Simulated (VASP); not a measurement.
# ScIn (P4/mmm) in VASP: single point with r2SCAN

Aim: the single point of ScIn with r2SCAN.

Everything below comes from runs of VASP 6.6.1. Logs are shortened: lines on timing, memory, paths and dates and some standing lists are left out, and cuts for length are marked.

## 1. The cell of the first run

Symmetry: P4/mmm, No. 123, tetragonal system. Conventional cell: a = 3.195 Å, b = 3.195 Å, c = 4.380 Å, α = 90.00°, β = 90.00°, γ = 90.00°. Sc (site symmetry 4/mmm) has 8 In at 3.15 Å and 4 Sc at 3.19 Å within 4.1 Å. In (site symmetry 4/mmm) has 8 Sc at 3.15 Å and 4 In at 3.19 Å within 4.1 Å.

## 2. Single point, r2SCAN

POSCAR reads:

```
ScIn
1.0
    3.1949440000      0.0000000000      0.0000000000
    0.0000000000      3.1949440000      0.0000000000
    0.0000000000      0.0000000000      4.3797350000
Sc In
1 1
Direct
    0.0000000000      0.0000000000      0.0000000000
    0.5000000000      0.5000000000      0.5000000000
```

INCAR.step1 reads:

```
SYSTEM = ScIn
PREC     = Accurate       ! precision mode
ENCUT    = 520            ! plane-wave cutoff, eV
ISMEAR   = 1              ! smearing method
SIGMA    = 0.05           ! smearing width, eV
LREAL    = .False.        ! projectors in reciprocal space
LASPH    = .True.         ! aspherical terms in the spheres
NELM     = 60             ! most SCF steps
NBANDS   = 19             ! bands
GGA      = PE             ! functional
ALGO     = Normal         ! electronic algorithm
EDIFF    = 1E-4           ! SCF threshold, eV
LWAVE    = .True.         ! write WAVECAR
LCHARG   = .False.        ! write CHGCAR
```

INCAR.step2 reads:

```
SYSTEM = ScIn
PREC     = Accurate       ! precision mode
ENCUT    = 520            ! plane-wave cutoff, eV
EDIFF    = 1E-6           ! SCF threshold, eV
ISMEAR   = 1              ! smearing method
SIGMA    = 0.05           ! smearing width, eV
LREAL    = .False.        ! projectors in reciprocal space
LASPH    = .True.         ! aspherical terms in the spheres
NELM     = 60             ! most SCF steps
ALGO     = Normal         ! electronic algorithm
ISIF     = 2              ! what is computed and relaxed
LWAVE    = .False.        ! write WAVECAR
LCHARG   = .True.         ! write CHGCAR
METAGGA  = R2SCAN         ! meta-GGA
LMIXTAU  = .True.       
LELF     = .True.         ! ELF
LVHAR    = .True.       
NBANDS   = 19             ! bands
ISTART   = 1
```

KPOINTS reads:

```
regular mesh
0
Gamma
  7 7 5
  0 0 0
```

Potentials or basis: VASP PAW PBE potentials, release 64 (Sc_sv, In_d).

Run with:

```sh
$ cat potpaw_PBE.64/Sc_sv/POTCAR potpaw_PBE.64/In_d/POTCAR > POTCAR
$ cp INCAR.step1 INCAR
$ mpirun -np 1 vasp_std > vasp.out
$ cp INCAR.step2 INCAR
$ mpirun -np 1 vasp_std > vasp.out
```

OUTCAR:

```text
SYSTEM = ScIn
   PREC = Accurate
   ENCUT = 520
   EDIFF = 1E-6
   ISMEAR = 1
   LREAL = .False.
   LASPH = .True.
   NELM = 60
   ISIF = 2
   METAGGA = R2SCAN
   ISTART = 1

 ion  position               nearest neighbor table
   1  0.000  0.000  0.000-   2 3.15   2 3.15   2 3.15   2 3.15   2 3.15   2 3.15   2 3.15   2 3.15

   2  0.500  0.500  0.500-   1 3.15   1 3.15   1 3.15   1 3.15   1 3.15   1 3.15   1 3.15   1 3.15

  LATTYP: Found a simple tetragonal cell.
 ALAT       =     3.1949440000
 C/A-ratio  =     1.3708331038

  Lattice vectors:

 A1 = (   3.1949440000,   0.0000000000,   0.0000000000)
 A2 = (   0.0000000000,   3.1949440000,   0.0000000000)
 A3 = (   0.0000000000,   0.0000000000,   4.3797350000)

Analysis of symmetry for initial positions (statically):
=====================================================================
 Subroutine PRICEL returns:
 Original cell was already a primitive cell.

 Routine SETGRP: Setting up the symmetry group for a
 simple tetragonal supercell.

 Subroutine GETGRP returns: Found 16 space group operations
 (whereof 16 operations were pure point group operations)
 out of a pool of 16 trial point group operations.

The static configuration has the point symmetry D_4h.

Analysis of symmetry for dynamics (positions and initial velocities):
=====================================================================
 Subroutine PRICEL returns:
 Original cell was already a primitive cell.

 Routine SETGRP: Setting up the symmetry group for a
 simple tetragonal supercell.

 Subroutine GETGRP returns: Found 16 space group operations
 (whereof 16 operations were pure point group operations)
 out of a pool of 16 trial point group operations.

The dynamic configuration has the point symmetry D_4h.

 Subroutine INISYM returns: Found 16 space group operations
 (whereof 16 operations are pure point group operations),
 and found     1 'primitive' translations

----------------------------------------------------------------------------------------

                                     Primitive cell

  volume of cell :      44.7069

  direct lattice vectors                    reciprocal lattice vectors
     3.194944000  0.000000000  0.000000000     0.312994531  0.000000000  0.000000000
     0.000000000  3.194944000  0.000000000     0.000000000  0.312994531  0.000000000
     0.000000000  0.000000000  4.379735000     0.000000000  0.000000000  0.228324316

  length of vectors
     3.194944000  3.194944000  4.379735000     0.312994531  0.312994531  0.228324316

  position of ions in fractional coordinates (direct lattice)
     0.000000000  0.000000000  0.000000000
     0.500000000  0.500000000  0.500000000

  ion indices of the primitive-cell ions
   primitive index   ion index
                 1           1
                 2           2

----------------------------------------------------------------------------------------

 KPOINTS: regular mesh

Automatic generation of k-mesh.
 Grid dimensions read from file:
 generate k-points for:    7    7    5

 Generating k-lattice:

  Cartesian coordinates                     Fractional coordinates (reciprocal lattice)
     0.044713504  0.000000000  0.000000000     0.142857143  0.000000000  0.000000000
     0.000000000  0.044713504  0.000000000     0.000000000  0.142857143  0.000000000
     0.000000000  0.000000000  0.045664863     0.000000000  0.000000000  0.200000000

  Length of vectors
     0.044713504  0.044713504  0.045664863

  Shift w.r.t. Gamma in fractional coordinates (k-lattice)
     0.000000000  0.000000000  0.000000000

 Subroutine IBZKPT returns following result:
 ===========================================

 Found     30 irreducible k-points:

 Following reciprocal coordinates:
            Coordinates               Weight
  0.000000  0.000000  0.000000      1.000000
  0.142857  0.000000  0.000000      4.000000
  0.285714  0.000000  0.000000      4.000000
  0.428571  0.000000  0.000000      4.000000
  0.142857  0.142857  0.000000      4.000000
  0.285714  0.142857  0.000000      8.000000
[... 16 lines left out ...]
  0.285714  0.000000  0.400000      8.000000
  0.428571  0.000000  0.400000      8.000000
 [... further k-points ...]
   k-points           NKPTS =     30   k-points in BZ     NKDIM =     30   number of bands    NBANDS=     19
   number of dos      NEDOS =    301   number of ions     NIONS =      2
   total plane-waves  NPLWV =  20736
   dimension x,y,z NGX =    24 NGY =   24 NGZ =   36
   dimension x,y,z NGXF=    48 NGYF=   48 NGZF=   72
   ions per type =               1   1
   NGX,Y,Z   is equivalent  to a cutoff of  12.49, 12.49, 13.66 a.u.
   NGXF,Y,Z  is equivalent  to a cutoff of  24.98, 24.98, 27.33 a.u.
 SYSTEM =  ScIn
   PREC   = accura    normal or accurate (medium, high low for compatibility)
   ISTART =      1    job   : 0-new  1-cont  2-samecut
   ICHARG =      0    charge: 1-file 2-atom 10-const
   ISPIN  =      1    spin polarized calculation?
   LNONCOLLINEAR =      F non collinear calculations
   LSORBIT =      F    spin-orbit coupling
   LASPH  =      T    aspherical Exc in radial PAW
   ENCUT  =  520.0 eV  38.22 Ry    6.18 a.u.   5.94  5.94  8.14*2*pi/ulx,y,z
   NELM   =     60;   NELMIN=  2; NELMDL=  0     # of ELM steps
   EDIFF  = 0.1E-05   stopping-criterion for ELM
   LREAL  =      F    real-space projection
   EDIFFG = 0.1E-04   stopping-criterion for IOM
   NSW    =      0    number of steps for IOM
   IBRION =     -1    ionic relax: 0-MD 1-quasi-New 2-CG
   NFREE  =      0    steps in history (QN), initial steepest desc. (CG)
   ISIF   =      2    stress and relaxation
   ISYM   =      2    0-nonsym 1-usesym 2-fastsym
   POTIM  = 0.5000    time-step for ionic-motion
   TEBEG  =    0.0;   TEEND  =   0.0 temperature during run
   PSTRESS=    0.0 pullay stress
   NELECT =      24.0000    total number of electrons
   NUPDOWN=      -1.0000    fix difference up-down
   EMIN   =  10.00;   EMAX   =-10.00  energy-range for DOS
   EFERMI =   0.00;   METHOD = LEGACY
   ISMEAR =     1;   SIGMA  =   0.05  broadening in eV -4-tet -1-fermi 0-gaus
   EFERMI_NEDOS =   21; number of points for ismear=-14 and -15
   IALGO  =     38    algorithm
   IMIX   =      4    mixing-type and parameters
     AMIX     =   0.40;   BMIX     =  1.00
     AMIX_MAG =   1.60;   BMIX_MAG =  1.00
  volume/ion in A,a.u.               =      22.35       150.85
  Fermi-wavevector in a.u.,A,eV,Ry     =   1.330517  2.514313 24.086065  1.770276
  Thomas-Fermi vector in A             =   2.459598
   LORBIT       =      0    0 simple, 1 ext, 2 COOP (PROOUT), +10 PAW based schemes
   METAGGA = R2SCAN    functional components
   LHFCALC =     F    Hartree Fock is set to
   AEXX    =    0.0000 exact exchange contribution
   IVDW    =     0    specifies the selected vdW correction
   LEPSILON=     F    determine dielectric tensor
   LRPA    =     F    only Hartree local field effects (RPA)
 non-spin polarized calculation
 Methfessel and Paxton  Order N= 1 SIGMA  =   0.05
  energy-cutoff  :      520.00
  volume of cell :       44.71
 maximum number of plane-waves:      1220
 NGX is ok and might be reduce to    24
   NGX = 11   NGY = 11   NGZ = 17

 number of electron      24.0000011 magnetization

 Free energy of the ion-electron system (eV)
  ---------------------------------------------------
  ext. energy  EPLUGINS =         0.00000000
  ---------------------------------------------------
  free energy    TOTEN  =       -35.01994712 eV

  energy without entropy =      -35.02042146  energy(sigma->0) =      -35.02010524

 E-fermi :   6.9294     XC(G=0): -11.4912

 val. band max:        6.9140267071   @ k =   0.1429   0.1429   0.0000
 cond. band min:       6.9746442642   @ k =   0.1429   0.0000   0.4000
 fundamental gap:      0.0606175571
 Fermi energy:         6.9294378963

 k-point     1 :       0.0000    0.0000    0.0000
  band No.  band energies     occupation
      1     -45.0485      2.00000
      2     -22.7413      2.00000
      3     -22.5796      2.00000
      4     -22.5796      2.00000
      5      -8.2188      2.00000
      6      -7.9850      2.00000
[... 11 lines left out ...]
     18      13.3455      0.00000
     19      13.3455      0.00000

 k-point     2 :       0.1429    0.0000    0.0000
  band No.  band energies     occupation
      1     -45.0434      2.00000
      2     -22.7355      2.00000
      3     -22.6317      2.00000
      4     -22.5751      2.00000
      5      -8.1654      2.00000
      6      -7.9467      2.00000
[... 11 lines left out ...]
     18      13.1781      0.00000
     19      13.9890      0.00000

 k-point     3 :       0.2857    0.0000    0.0000
  band No.  band energies     occupation
      1     -45.0321      2.00000
      2     -22.7472      2.00000
      3     -22.7225      2.00000
      4     -22.5651      2.00000
      5      -8.0885      2.00000
      6      -7.8862      2.00000
[... 11 lines left out ...]
     18      12.9603      0.00000
     19      15.4997      0.00000

 k-point     4 :       0.4286    0.0000    0.0000
  band No.  band energies     occupation
      1     -45.0230      2.00000
      2     -22.8383      2.00000
      3     -22.7120      2.00000
      4     -22.5571      2.00000
      5      -8.0538      2.00000
      6      -7.9510      2.00000
[... 11 lines left out ...]
     18      12.5086      0.00000
     19      14.9608      0.00000

 k-point     5 :       0.1429    0.1429    0.0000
  band No.  band energies     occupation
      1     -45.0384      2.00000
      2     -22.7296      2.00000
      3     -22.6295      2.00000
      4     -22.6238      2.00000
      5      -8.0975      2.00000
      6      -7.9230      2.00000
[... 11 lines left out ...]
     18      11.6828      0.00000
     19      13.5911      0.00000
[... 334 lines left out ...]
      2     -22.7556      2.00000
      3     -22.5797      2.00000
      4     -22.5797      2.00000
      5      -8.2143      2.00000
      6      -7.9457      2.00000
[... 11 lines left out ...]
     18      15.6999      0.00000
     19      16.8336      0.00000

 k-point    22 :       0.1429    0.0000    0.4000
  band No.  band energies     occupation
      1     -45.0430      2.00000
      2     -22.7487      2.00000
      3     -22.6311      2.00000
      4     -22.5751      2.00000
      5      -8.1615      2.00000
      6      -7.9082      2.00000
[... 11 lines left out ...]
     18      15.9473      0.00000
     19      16.5014      0.00000

 k-point    23 :       0.2857    0.0000    0.4000
  band No.  band energies     occupation
      1     -45.0318      2.00000
      2     -22.7452      2.00000
      3     -22.7329      2.00000
      4     -22.5647      2.00000
      5      -8.0825      2.00000
      6      -7.9122      2.00000
[... 11 lines left out ...]
     18      13.8688      0.00000
     19      16.5442      0.00000

 k-point    24 :       0.4286    0.0000    0.4000
  band No.  band energies     occupation
      1     -45.0227      2.00000
      2     -22.8351      2.00000
      3     -22.7203      2.00000
      4     -22.5563      2.00000
      5      -8.0464      2.00000
      6      -7.9908      2.00000
[... 11 lines left out ...]
     18      12.4035      0.00000
     19      17.1424      0.00000

 [... further k-points ...]
[... 5 lines left out ...]
  --------------------------------------------------------------------------------------
  -------------------------------------------------------------------------------------
  Total        0.0089206      0.0089206     -0.2940079      0.0000000      0.0000000     -0.0000000
  in kB        0.3196897      0.3196897    -10.5364742      0.0000000      0.0000000     -0.0000000
  external PRESSURE =      -3.2990316 kB  Pullay stress =       0.0000000 kB

 VOLUME and BASIS-vectors are now :
 -----------------------------------------------------------------------------
  energy-cutoff  :      520.00
  volume of cell :       44.71
      direct lattice vectors                 reciprocal lattice vectors
     3.194944000  0.000000000  0.000000000     0.312994531  0.000000000  0.000000000
     0.000000000  3.194944000  0.000000000     0.000000000  0.312994531  0.000000000
     0.000000000  0.000000000  4.379735000     0.000000000  0.000000000  0.228324316

 POSITION                                       TOTAL-FORCE (eV/Angst)
 -----------------------------------------------------------------------------------
      0.00000      0.00000      0.00000         0.000000      0.000000      0.000000
      1.59747      1.59747      2.18987         0.000000      0.000000      0.000000
 -----------------------------------------------------------------------------------
    total drift:                                0.000000      0.000000     -0.000000

  FREE ENERGIE OF THE ION-ELECTRON SYSTEM (eV)
  ---------------------------------------------------
  free  energy   TOTEN  =       -35.0199471250 eV

  energy  without entropy=      -35.0204214587  energy(sigma->0) =      -35.02010524
```

It took 92 s on 1 thread of Intel Xeon Platinum 8259CL at 2.50GHz (Skylake/Cascade Lake), shared host; peak memory 0.17 GiB.

What came out:

| Property | Result |
| --- | --- |
| Free energy | -35.0199 eV |
| Pressure | -0.3 GPa |
| Band gap on the k mesh | zero (bands 12 and 13 overlap by 0.48 eV) |

Levels at points of the mesh, in eV from the Fermi level:
| k point | band 8 | band 9 | band 10 | band 11 | band 12 | band 13 | band 14 | band 15 | band 16 | band 17 |
| --- | --- | --- | --- | --- | --- | --- | --- | --- | --- | --- |
| (0.00, 0.00, 0.00) | -14.70 | -14.63 | -9.20 | -0.81 | -0.48 | -0.10 | 2.58 | 2.58 | 3.37 | 6.03 |

Caveat: the PAW data sets were made with another functional, which shifts forces and pressure a little; spin-orbit coupling is left out, which moves the levels of the heavy elements.
